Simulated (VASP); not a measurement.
# Pt3Rh (Pm-3m) in VASP: notebook, part 2 of 2

VASP 6.6.1.

## (3) Single point, LDA

INCAR

```
SYSTEM = Pt3Rh
PREC = Accurate
ENCUT = 500
EDIFF = 1E-6
ISMEAR = -1
SIGMA = 0.15
LREAL = .FALSE.
LASPH = .TRUE.
NELM = 120
ALGO = Normal
ISIF = 2
LWAVE = .FALSE.
LCHARG = .TRUE.
GGA = CA
LELF = .TRUE.
LVHAR = .TRUE.
NBANDS = 30
GGA_COMPAT = .FALSE.
```

KPOINTS

```
Automatic mesh
0
G
  6 6 6
  0 0 0
```

POSCAR

```
Pt3Rh
1.0
    3.9098690000      0.0000000000      0.0000000000
    0.0000000000      3.9098690000      0.0000000000
    0.0000000000      0.0000000000      3.9098690000
Rh Pt
1 3
Direct
    0.5000000000      0.5000000000      0.5000000000
    0.5000000000      0.0000000000      0.0000000000
    0.0000000000      0.5000000000      0.0000000000
    0.0000000000      0.0000000000      0.5000000000
```

Potentials or basis: VASP PAW LDA potentials, release 64 (Rh_pv, Pt).

The run is started by

```console
cat potpaw_LDA.64/Rh_pv/POTCAR potpaw_LDA.64/Pt/POTCAR > POTCAR
mpirun -np 1 vasp_std > vasp.out
```

OUTCAR:

```text
SYSTEM = Pt3Rh
   PREC = Accurate
   ENCUT = 500
   EDIFF = 1E-6
   ISMEAR = -1
   LREAL = .FALSE.
   LASPH = .TRUE.
   NELM = 120
   ISIF = 2
   GGA = CA

 ion  position               nearest neighbor table
   1  0.500  0.500  0.500-   2 2.76   3 2.76   4 2.76   2 2.76   3 2.76   2 2.76   4 2.76   2 2.76
                             3 2.76   4 2.76   3 2.76   4 2.76
   2  0.500  0.000  0.000-   1 2.76   3 2.76   4 2.76   1 2.76   4 2.76   1 2.76   3 2.76   1 2.76
                             3 2.76   4 2.76   4 2.76   3 2.76
[... 857 lines left out ...]
  Direction    XX          YY          ZZ          XY          YZ          ZX
  --------------------------------------------------------------------------------------
  -------------------------------------------------------------------------------------
  Total       -3.4623463     -3.4623463     -3.4623463      0.0000000      0.0000000      0.0000000
  in kB      -92.8099344    -92.8099344    -92.8099344      0.0000000      0.0000000      0.0000000
  external PRESSURE =     -92.8099344 kB  Pullay stress =       0.0000000 kB

 VOLUME and BASIS-vectors are now :
 -----------------------------------------------------------------------------
  energy-cutoff  :      500.00
  volume of cell :       59.77
      direct lattice vectors                 reciprocal lattice vectors
     3.909869000  0.000000000  0.000000000     0.255763045  0.000000000  0.000000000
     0.000000000  3.909869000  0.000000000     0.000000000  0.255763045  0.000000000
     0.000000000  0.000000000  3.909869000     0.000000000  0.000000000  0.255763045

 POSITION                                       TOTAL-FORCE (eV/Angst)
 -----------------------------------------------------------------------------------
      1.95493      1.95493      1.95493         0.000000      0.000000      0.000000
      1.95493      0.00000      0.00000         0.000000      0.000000      0.000000
      0.00000      1.95493      0.00000         0.000000      0.000000      0.000000
      0.00000      0.00000      1.95493         0.000000      0.000000      0.000000
 -----------------------------------------------------------------------------------
    total drift:                                0.000000      0.000000      0.000000

  FREE ENERGIE OF THE ION-ELECTRON SYSTEM (eV)
  ---------------------------------------------------
  free  energy   TOTEN  =       -31.4181027974 eV

  energy  without entropy=      -30.9555192356  energy(sigma->0) =      -31.18681102
```

OSZICAR:

```text
N       E                     dE             d eps       ncg     rms          rms(c)
DAV:   1     0.349393211059E+03    0.34939E+03   -0.24297E+04  1224   0.147E+03
DAV:   2    -0.230870712619E+02   -0.37248E+03   -0.35701E+03  1290   0.386E+02
DAV:   3    -0.333600970564E+02   -0.10273E+02   -0.10013E+02  1374   0.662E+01
DAV:   4    -0.334480289308E+02   -0.87932E-01   -0.87886E-01  1326   0.622E+00
DAV:   5    -0.334492530462E+02   -0.12241E-02   -0.12241E-02  1362   0.788E-01    0.241E+01
DAV:   6    -0.320310757189E+02    0.14182E+01   -0.57668E+00  1284   0.179E+01    0.146E+01
DAV:   7    -0.324625181107E+02   -0.43144E+00   -0.12471E+01  1266   0.223E+01    0.114E+01
DAV:   8    -0.314328895401E+02    0.10296E+01   -0.24661E+00  1260   0.153E+01    0.349E+00
DAV:   9    -0.314235890062E+02    0.93005E-02   -0.10436E-01  1296   0.237E+00    0.132E+00
DAV:  10    -0.314183217162E+02    0.52673E-02   -0.15859E-02  1290   0.119E+00    0.201E-01
DAV:  11    -0.314181096028E+02    0.21211E-03   -0.56544E-04  1368   0.227E-01    0.915E-02
DAV:  12    -0.314181058783E+02    0.37245E-05   -0.25329E-05  1352   0.456E-02    0.268E-02
DAV:  13    -0.314181028554E+02    0.30229E-05   -0.51667E-06  1134   0.232E-02    0.485E-03
DAV:  14    -0.314181027974E+02    0.57949E-07   -0.26907E-07   690   0.347E-03
   1 F= -.31418103E+02 E0= -.31186811E+02  d E =-.462584E+00
```

stdout:

```text
POSCAR found type information on POSCAR RhPt
 POSCAR found :  2 types and       4 ions
 scaLAPACK will be used
 LDA part: xc-table for (Slater(with rela. corr.)+CA(PZ))
 , standard interpolation
 POSCAR, INCAR and KPOINTS ok, starting setup
 FFT: planning ... GRIDC
 FFT: planning ... GRID_SOFT
 FFT: planning ... GRID
 WAVECAR not read
 entering main loop
```

Run time: 31 s. Hardware: 1 thread of Intel Xeon 8481C, shared host; peak memory 0.17 GiB.

Results:

- Free energy: -31.4181 eV
- Pressure: -9.3 GPa
- Band gap on the k mesh: zero (an odd number of electrons rules out a gap without spin polarisation)

Caveat: the cell stands under tension; spin-orbit coupling is left out, which moves the levels of the heavy elements.

## (4) Single point, PBEsol

INCAR

```
PREC = Accurate
ENCUT = 500
EDIFF = 1E-6
ISMEAR = -1
SIGMA = 0.15
LREAL = F
LASPH = T
NELM = 120
ALGO = Normal
ISIF = 2
LWAVE = F
LCHARG = T
GGA = PS
LELF = T
LVHAR = T
NBANDS = 30
GGA_COMPAT = F
```

KPOINTS

```
Automatic mesh
0
Gamma
  6 6 6
```

POSCAR is that of step 3.

Potentials or basis: VASP PAW PBE potentials, release 64 (Rh_pv, Pt).

The run is started by

```console
cat potpaw_PBE.64/Rh_pv/POTCAR potpaw_PBE.64/Pt/POTCAR > POTCAR
mpirun -np 1 vasp_std > vasp.out
```

OUTCAR:

```text
PREC = Accurate
   ENCUT = 500
   EDIFF = 1E-6
   ISMEAR = -1
   LREAL = F
   LASPH = T
   NELM = 120
   ISIF = 2
   GGA = PS

 ion  position               nearest neighbor table
   1  0.500  0.500  0.500-   2 2.76   3 2.76   4 2.76   2 2.76   3 2.76   2 2.76   4 2.76   2 2.76
                             3 2.76   4 2.76   3 2.76   4 2.76
   2  0.500  0.000  0.000-   1 2.76   3 2.76   4 2.76   1 2.76   4 2.76   1 2.76   3 2.76   1 2.76
                             3 2.76   4 2.76   4 2.76   3 2.76
   3  0.000  0.500  0.000-   1 2.76   2 2.76   4 2.76   1 2.76   4 2.76   2 2.76   4 2.76   4 2.76
[... 858 lines left out ...]
  -------------------------------------------------------------------------------------
  Total       -1.8081179     -1.8081179     -1.8081179      0.0000000      0.0000000      0.0000000
  in kB      -48.4675093    -48.4675093    -48.4675093      0.0000000      0.0000000      0.0000000
  external PRESSURE =     -48.4675093 kB  Pullay stress =       0.0000000 kB

 VOLUME and BASIS-vectors are now :
 -----------------------------------------------------------------------------
  energy-cutoff  :      500.00
  volume of cell :       59.77
      direct lattice vectors                 reciprocal lattice vectors
     3.909869000  0.000000000  0.000000000     0.255763045  0.000000000  0.000000000
     0.000000000  3.909869000  0.000000000     0.000000000  0.255763045  0.000000000
     0.000000000  0.000000000  3.909869000     0.000000000  0.000000000  0.255763045

 POSITION                                       TOTAL-FORCE (eV/Angst)
 -----------------------------------------------------------------------------------
      1.95493      1.95493      1.95493         0.000000      0.000000      0.000000
      1.95493      0.00000      0.00000         0.000000      0.000000      0.000000
      0.00000      1.95493      0.00000         0.000000      0.000000      0.000000
      0.00000      0.00000      1.95493         0.000000      0.000000      0.000000
 -----------------------------------------------------------------------------------
    total drift:                                0.000000      0.000000      0.000000

  FREE ENERGIE OF THE ION-ELECTRON SYSTEM (eV)
  ---------------------------------------------------
  free  energy   TOTEN  =       -29.3032610807 eV

  energy  without entropy=      -28.8404315177  energy(sigma->0) =      -29.07184630
```

OSZICAR:

```text
N       E                     dE             d eps       ncg     rms          rms(c)
DAV:   1     0.349335106858E+03    0.34934E+03   -0.24302E+04  1224   0.147E+03
DAV:   2    -0.211679725295E+02   -0.37050E+03   -0.35511E+03  1290   0.385E+02
DAV:   3    -0.313300672631E+02   -0.10162E+02   -0.99054E+01  1374   0.657E+01
DAV:   4    -0.314173376391E+02   -0.87270E-01   -0.87224E-01  1326   0.617E+00
DAV:   5    -0.314185603621E+02   -0.12227E-02   -0.12227E-02  1356   0.786E-01    0.244E+01
DAV:   6    -0.298381960208E+02    0.15804E+01   -0.54830E+00  1284   0.174E+01    0.142E+01
DAV:   7    -0.304566248011E+02   -0.61843E+00   -0.12394E+01  1272   0.223E+01    0.115E+01
DAV:   8    -0.293168645299E+02    0.11398E+01   -0.25410E+00  1260   0.160E+01    0.346E+00
DAV:   9    -0.293098939659E+02    0.69706E-02   -0.12402E-01  1296   0.259E+00    0.139E+00
DAV:  10    -0.293035069535E+02    0.63870E-02   -0.19295E-02  1272   0.133E+00    0.217E-01
DAV:  11    -0.293032630433E+02    0.24391E-03   -0.64627E-04  1368   0.240E-01    0.950E-02
DAV:  12    -0.293032645940E+02   -0.15508E-05   -0.27406E-05  1338   0.465E-02    0.287E-02
DAV:  13    -0.293032613828E+02    0.32113E-05   -0.55135E-06  1166   0.239E-02    0.644E-03
DAV:  14    -0.293032610807E+02    0.30204E-06   -0.34665E-07   672   0.412E-03
   1 F= -.29303261E+02 E0= -.29071846E+02  d E =-.462830E+00
```

Run time: 29 s. Hardware: 1 thread of Intel Xeon 8481C, shared host; peak memory 0.18 GiB.

Results:

| Quantity | Value |
| --- | --- |
| Free energy | -29.3033 eV |
| Pressure | -4.8 GPa |
| Band gap on the k mesh | zero (an odd number of electrons rules out a gap without spin polarisation) |

Caveat: the cell stands under tension; the PAW data sets were made with another functional, which shifts forces and pressure a little; spin-orbit coupling is left out, which moves the levels of the heavy elements.

## (5) Summary

```csv
level,potentials or basis,gap on the mesh (eV),pressure (GPa)
BLYP,"VASP PAW PBE potentials, release 64 (Rh_pv, Pt)",none,22.1
LDA,"VASP PAW LDA potentials, release 64 (Rh_pv, Pt)",none,-9.3
PBEsol,"VASP PAW PBE potentials, release 64 (Rh_pv, Pt)",none,-4.8
```

Alike in all rows: task single point; no spin polarisation; cell as given; k mesh 6 × 6 × 6; cutoff (eV) 500; smearing fermi-dirac 0.15 eV.

Caveats: spin-orbit coupling is left out, which moves the levels of the heavy elements; the PAW data sets were made with another functional, which shifts forces and pressure a little (at least some runs); the cell stands under tension (at least some runs); the cell stands under pressure (at least some runs).

Total energies depend on the potentials used, so only differences within one code and one set of settings carry meaning.
